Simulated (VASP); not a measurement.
## In3Cu under changes of volume

One of the cells (22.971 Å³/atom); the others are scaled copies at fixed shape and fractional positions:

```
In Cu
1.0
     4.51246    0.00000    0.00000
     0.00000    4.51246    0.00000
     0.00000    0.00000    4.51246
In Cu
3 1
Direct
  0.50000 0.50000 0.00000
  0.50000 0.00000 0.50000
  0.00000 0.50000 0.50000
  0.00000 0.00000 0.00000
```

The cell comes from a database or a generator and needn't be the stable form of this composition.

```yaml
Program: VASP 6.6.1
Functional: PBE
Potentials_or_basis: VASP PAW PBE potentials, release 64 (In_d, Cu)
Cutoff: 520 eV
k_mesh: 6 × 6 × 6
Occupations: fermi-dirac, width 0.05 eV
Spin: no spin polarisation
```

```csv
volume (Å³/atom),energy over the lowest point (meV/atom),pressure (GPa)
21.169,21.09,4.2
21.620,10.81,2.9
22.070,?,?
22.971,0.00,-0.3
23.421,1.96,-1.2
23.872,6.14,-1.9
```

Task: What does the run at 22.070 Å³/atom give?

Result: Energy over the lowest point 4.09 meV/atom; pressure 1.7 GPa.

Worked out: A Birch-Murnaghan fit of order 3 (a polynomial in V^(-2/3)) to the other rows has its minimum at 22.85 Å³/atom with B0 = V·E''(V) = 47 GPa and B' = 4.8. It gives 4.13 meV/atom at 22.070 Å³/atom, against the run's 4.09, and -dE/dV = 1.8 GPa, against 1.7.

Energies are extrapolated to zero smearing.

Cost: 6 timed runs behind this (PBE equation of state; inputs of 4 atoms) took 50 to 52 s of wall time each (median 51 s), on one MPI rank of Intel Xeon Platinum 8488C (Sapphire Rapids). Launch command: `mpirun -np 1 vasp_std > vasp.out`. The hosts were shared with other jobs, which can slow a run.
